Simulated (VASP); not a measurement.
# TaSeS (P3m1) in VASP: a series of runs

TaSeS is run at these levels: PBEsol; tasks: single point.

Everything below comes from runs of VASP 6.6.1. Logs are shortened: lines on timing, memory, paths and dates and some standing lists are left out, and cuts for length are marked.

### Step 1. The cell of the first run

Symmetry: P3m1, No. 156, trigonal system. The conventional cell has a = 3.433 Å, b = 3.433 Å, c = 6.400 Å, α = 90.00°, β = 90.00°, γ = 120.00°. Ta (site symmetry 3m) has 3 S at 2.49 Å and 3 Se at 2.62 Å within 3.3 Å. Within 3.5 Å of Se (site symmetry 3m) lie 3 Ta at 2.62 Å and 6 Se at 3.43 Å. Within 3.3 Å of S (site symmetry 3m) lie 3 Ta at 2.49 Å.

### Step 2. Single point, PBEsol

INCAR reads:

```
PREC = Accurate
ENCUT = 500
EDIFF = 1E-6
ISMEAR = 1
SIGMA = 0.15
LREAL = False
LASPH = True
NELM = 120
ALGO = Normal
ISIF = 2
LWAVE = False
LCHARG = False
GGA = PS
NBANDS = 18
GGA_COMPAT = False
```

KPOINTS reads:

```
regular mesh
0
Gamma
  6 6 3
```

POSCAR reads:

```
TaSeS
1.0
    3.4333277700      0.0000000000      0.0000000000
   -1.7166638800      2.9733490700      0.0000000000
    0.0000000000      0.0000000000      6.3999500000
Ta Se S
1 1 1
Direct
    0.0000000000      0.0000000000      0.0105970000
    0.6666666667      0.3333333333      0.7439080000
    0.3333333333      0.6666666667      0.2454950000
```

Potentials or basis: VASP PAW PBE potentials, release 64 (Ta_pv, Se, S).

Started as:

```console
cat potpaw_PBE.64/Ta_pv/POTCAR potpaw_PBE.64/Se/POTCAR potpaw_PBE.64/S/POTCAR > POTCAR
mpirun -np 1 vasp_std > vasp.out
```

OUTCAR:

```text
PREC = Accurate
   ENCUT = 500
   EDIFF = 1E-6
   ISMEAR = 1
   LREAL = False
   LASPH = True
   NELM = 120
   ISIF = 2
   GGA = PS

 ion  position               nearest neighbor table
   1  0.000  0.000  0.011-   3 2.49   3 2.49   3 2.49   2 2.62   2 2.62   2 2.62
   2  0.667  0.333  0.744-   1 2.62   1 2.62   1 2.62
   3  0.333  0.667  0.245-   1 2.49   1 2.49   1 2.49

  LATTYP: Found a hexagonal cell.
 ALAT       =     3.4333277700
 C/A-ratio  =     1.8640661273

  Lattice vectors:

 A1 = (   3.4333277700,   0.0000000000,   0.0000000000)
 A2 = (  -1.7166638800,   2.9733490700,   0.0000000000)
 A3 = (   0.0000000000,   0.0000000000,   6.3999500000)

Analysis of symmetry for initial positions (statically):
=====================================================================
 Subroutine PRICEL returns:
 Original cell was already a primitive cell.

 Routine SETGRP: Setting up the symmetry group for a
 hexagonal supercell.

 Subroutine GETGRP returns: Found  6 space group operations
 (whereof  6 operations were pure point group operations)
 out of a pool of 24 trial point group operations.

The static configuration has the point symmetry C_3v.

Analysis of symmetry for dynamics (positions and initial velocities):
=====================================================================
 Subroutine PRICEL returns:
 Original cell was already a primitive cell.

 Routine SETGRP: Setting up the symmetry group for a
 hexagonal supercell.

 Subroutine GETGRP returns: Found  6 space group operations
 (whereof  6 operations were pure point group operations)
 out of a pool of 24 trial point group operations.

The dynamic configuration has the point symmetry C_3v.

 Subroutine INISYM returns: Found  6 space group operations
 (whereof  6 operations are pure point group operations),
 and found     1 'primitive' translations

----------------------------------------------------------------------------------------

                                     Primitive cell

  volume of cell :      65.3338

  direct lattice vectors                    reciprocal lattice vectors
     3.433327770  0.000000000  0.000000000     0.291262608  0.168160544  0.000000000
    -1.716663880  2.973349070  0.000000000     0.000000000  0.336321090  0.000000000
     0.000000000  0.000000000  6.399950000     0.000000000  0.000000000  0.156251221

  length of vectors
     3.433327770  3.433327769  6.399950000     0.336321090  0.336321090  0.156251221

  position of ions in fractional coordinates (direct lattice)
     0.000000000  0.000000000  0.010597000
     0.666666667  0.333333333  0.743908000
     0.333333333  0.666666667  0.245495000

  ion indices of the primitive-cell ions
   primitive index   ion index
                 1           1
                 2           2
                 3           3

----------------------------------------------------------------------------------------

 KPOINTS: regular mesh

Automatic generation of k-mesh.
 Grid dimensions read from file:
 generate k-points for:    6    6    3

 Generating k-lattice:

  Cartesian coordinates                     Fractional coordinates (reciprocal lattice)
     0.048543768  0.028026757  0.000000000     0.166666667  0.000000000  0.000000000
     0.000000000  0.056053515  0.000000000     0.000000000  0.166666667  0.000000000
     0.000000000  0.000000000  0.052083740     0.000000000  0.000000000  0.333333333

  Length of vectors
     0.056053515  0.056053515  0.052083740

  Shift w.r.t. Gamma in fractional coordinates (k-lattice)
     0.000000000  0.000000000  0.000000000

 Subroutine IBZKPT returns following result:
 ===========================================

 Found     17 irreducible k-points:

 Following reciprocal coordinates:
            Coordinates               Weight
  0.000000  0.000000  0.000000      1.000000
  0.166667  0.000000  0.000000      6.000000
  0.333333  0.000000  0.000000      6.000000
  0.500000  0.000000  0.000000      3.000000
  0.166667  0.166667  0.000000      6.000000
  0.333333  0.166667  0.000000     12.000000
[... 9 lines left out ...]
 -0.166667  0.500000  0.333333     12.000000
  0.333333  0.333333  0.333333      4.000000
   k-points           NKPTS =     17   k-points in BZ     NKDIM =     17   number of bands    NBANDS=     18
   number of dos      NEDOS =    301   number of ions     NIONS =      3
   total plane-waves  NPLWV =  37632
   dimension x,y,z NGX =    28 NGY =   28 NGZ =   48
   dimension x,y,z NGXF=    56 NGYF=   56 NGZF=   96
   ions per type =               1   1   1
   NGX,Y,Z   is equivalent  to a cutoff of  13.56, 13.56, 12.47 a.u.
   NGXF,Y,Z  is equivalent  to a cutoff of  27.12, 27.12, 24.94 a.u.
 SYSTEM =  unknown system
   PREC   = accura    normal or accurate (medium, high low for compatibility)
   ISTART =      0    job   : 0-new  1-cont  2-samecut
   ICHARG =      2    charge: 1-file 2-atom 10-const
   ISPIN  =      1    spin polarized calculation?
   LNONCOLLINEAR =      F non collinear calculations
   LSORBIT =      F    spin-orbit coupling
   LASPH  =      T    aspherical Exc in radial PAW
   ENCUT  =  500.0 eV  36.75 Ry    6.06 a.u.   6.26  6.26 11.67*2*pi/ulx,y,z
   NELM   =    120;   NELMIN=  2; NELMDL= -5     # of ELM steps
   EDIFF  = 0.1E-05   stopping-criterion for ELM
   LREAL  =      F    real-space projection
   EDIFFG = 0.1E-04   stopping-criterion for IOM
   NSW    =      0    number of steps for IOM
   IBRION =     -1    ionic relax: 0-MD 1-quasi-New 2-CG
   NFREE  =      0    steps in history (QN), initial steepest desc. (CG)
   ISIF   =      2    stress and relaxation
   ISYM   =      2    0-nonsym 1-usesym 2-fastsym
   POTIM  = 0.5000    time-step for ionic-motion
   TEBEG  =    0.0;   TEEND  =   0.0 temperature during run
   PSTRESS=    0.0 pullay stress
   NELECT =      23.0000    total number of electrons
   NUPDOWN=      -1.0000    fix difference up-down
   EMIN   =  10.00;   EMAX   =-10.00  energy-range for DOS
   EFERMI =   0.00;   METHOD = LEGACY
   ISMEAR =     1;   SIGMA  =   0.15  broadening in eV -4-tet -1-fermi 0-gaus
   EFERMI_NEDOS =   21; number of points for ismear=-14 and -15
   IALGO  =     38    algorithm
   IMIX   =      4    mixing-type and parameters
     AMIX     =   0.40;   BMIX     =  1.00
     AMIX_MAG =   1.60;   BMIX_MAG =  1.00
  volume/ion in A,a.u.               =      21.78       146.96
  Fermi-wavevector in a.u.,A,eV,Ry     =   1.155948  2.184424 18.180311  1.336215
  Thomas-Fermi vector in A             =   2.292572
   LORBIT       =      0    0 simple, 1 ext, 2 COOP (PROOUT), +10 PAW based schemes
   GGA     = PS    functional components
   LHFCALC =     F    Hartree Fock is set to
   AEXX    =    0.0000 exact exchange contribution
   IVDW    =     0    specifies the selected vdW correction
   LEPSILON=     F    determine dielectric tensor
   LRPA    =     F    only Hartree local field effects (RPA)
 non-spin polarized calculation
 Methfessel and Paxton  Order N= 1 SIGMA  =   0.15
  energy-cutoff  :      500.00
  volume of cell :       65.33
 maximum number of plane-waves:      1671
 NGX is ok and might be reduce to    28
   NGX = 13   NGY = 13   NGZ = 23

 number of electron      23.0000002 magnetization

 Free energy of the ion-electron system (eV)
  ---------------------------------------------------
  ext. energy  EPLUGINS =         0.00000000
  ---------------------------------------------------
  free energy    TOTEN  =       -23.54563548 eV

  energy without entropy =      -23.54465552  energy(sigma->0) =      -23.54530883

 E-fermi :   4.4766     XC(G=0): -10.2432

 val. band max:        4.4402497954   @ k =   0.1667   0.0000   0.3333
 cond. band min:       4.5357172173   @ k =   0.1667   0.1667   0.0000
 fundamental gap:      0.0954674219
 Fermi energy:         4.4766189884

 k-point     1 :       0.0000    0.0000    0.0000
  band No.  band energies     occupation
      1     -30.8298      2.00000
      2     -30.8298      2.00000
      3     -30.8035      2.00000
      4     -10.2427      2.00000
      5      -8.7295      2.00000
      6      -2.1150      2.00000
[... 10 lines left out ...]
     17       8.8470      0.00000
     18       9.7608      0.00000

 k-point     2 :       0.1667    0.0000    0.0000
  band No.  band energies     occupation
      1     -30.8851      2.00000
      2     -30.8427      2.00000
      3     -30.7929      2.00000
      4      -9.8759      2.00000
      5      -8.6641      2.00000
      6      -1.6386      2.00000
[... 10 lines left out ...]
     17      10.3113      0.00000
     18      11.3694      0.00000

 k-point     3 :       0.3333    0.0000    0.0000
  band No.  band energies     occupation
      1     -30.9938      2.00000
      2     -30.8682      2.00000
      3     -30.7716      2.00000
      4      -9.0379      2.00000
      5      -8.4929      2.00000
      6      -1.1154      2.00000
[... 10 lines left out ...]
     17      10.2106      0.00000
     18      10.9374      0.00000

 k-point     4 :       0.5000    0.0000    0.0000
  band No.  band energies     occupation
      1     -31.0473      2.00000
      2     -30.8810      2.00000
      3     -30.7609      2.00000
      4      -8.6728      2.00000
      5      -8.2230      2.00000
      6      -2.0608      2.00000
[... 228 lines left out ...]
      4      -8.5715      2.00000
      5      -8.3471      2.00000
      6      -1.4641      2.00000
[... 10 lines left out ...]
     17      10.2397      0.00000
     18      10.7294      0.00000

 k-point    16 :      -0.1667    0.5000    0.3333
  band No.  band energies     occupation
      1     -31.0195      2.00000
      2     -30.9095      2.00000
      3     -30.7609      2.00000
      4      -8.6354      2.00000
      5      -8.2720      2.00000
      6      -1.5165      2.00000
[... 10 lines left out ...]
     17      10.2145      0.00000
     18      11.1132      0.00000

 k-point    17 :       0.3333    0.3333    0.3333
  band No.  band energies     occupation
      1     -30.9833      2.00000
      2     -30.9793      2.00000
      3     -30.7557      2.00000
      4      -8.3065      2.00000
      5      -8.2828      2.00000
      6      -0.7851      2.00000
[... 10 lines left out ...]
     17      10.4438      0.00000
     18      12.0810      0.00000

------------------------ aborting loop because EDIFF is reached ----------------------------------------

  FORCE on cell =-STRESS in cart. coord.  units (eV):
  Direction    XX          YY          ZZ          XY          YZ          ZX
  --------------------------------------------------------------------------------------
  -------------------------------------------------------------------------------------
  Total       -1.6442456     -1.6442456     -1.7822878     -0.0000000      0.0000000      0.0000000
  in kB      -40.3217652    -40.3217653    -43.7069674     -0.0000001      0.0000000      0.0000000
  external PRESSURE =     -41.4501660 kB  Pullay stress =       0.0000000 kB

 VOLUME and BASIS-vectors are now :
 -----------------------------------------------------------------------------
  energy-cutoff  :      500.00
  volume of cell :       65.33
      direct lattice vectors                 reciprocal lattice vectors
     3.433327770  0.000000000  0.000000000     0.291262608  0.168160544  0.000000000
    -1.716663880  2.973349070  0.000000000     0.000000000  0.336321090  0.000000000
     0.000000000  0.000000000  6.399950000     0.000000000  0.000000000  0.156251221

 POSITION                                       TOTAL-FORCE (eV/Angst)
 -----------------------------------------------------------------------------------
      0.00000      0.00000      0.06782        -0.000000     -0.000000     -0.115892
      1.71666      0.99112      4.76097         0.000000      0.000000      0.445740
      0.00000      1.98223      1.57116        -0.000000     -0.000000     -0.329847
 -----------------------------------------------------------------------------------
    total drift:                               -0.000000     -0.000000     -0.000087

  FREE ENERGIE OF THE ION-ELECTRON SYSTEM (eV)
  ---------------------------------------------------
  free  energy   TOTEN  =       -23.5456354836 eV

  energy  without entropy=      -23.5446555155  energy(sigma->0) =      -23.54530883
```

Run time: 12 s. Hardware: 1 thread of Intel Xeon 6975P-C (Granite Rapids), shared host; peak memory 0.18 GiB.

What came out:

* Free energy: -23.5456 eV
* Pressure: -4.1 GPa
* Largest force: 0.446 eV/Å
* Band gap on the k mesh: zero (an odd number of electrons rules out a gap without spin polarisation)

Forces on the atoms (eV/Å):
```
Ta   0.000  0.000 -0.116
Se   0.000  0.000  0.446
S    0.000  0.000 -0.330
```

Caveat: the cell stands under tension; the PAW data sets were made with another functional, which shifts forces and pressure a little; spin-orbit coupling is left out, which moves the levels of the heavy elements; this functional lacks dispersion, which binds the layers, so the pressure and a relaxed spacing across them are unreliable.

(Part 1 of 2 ends here.)
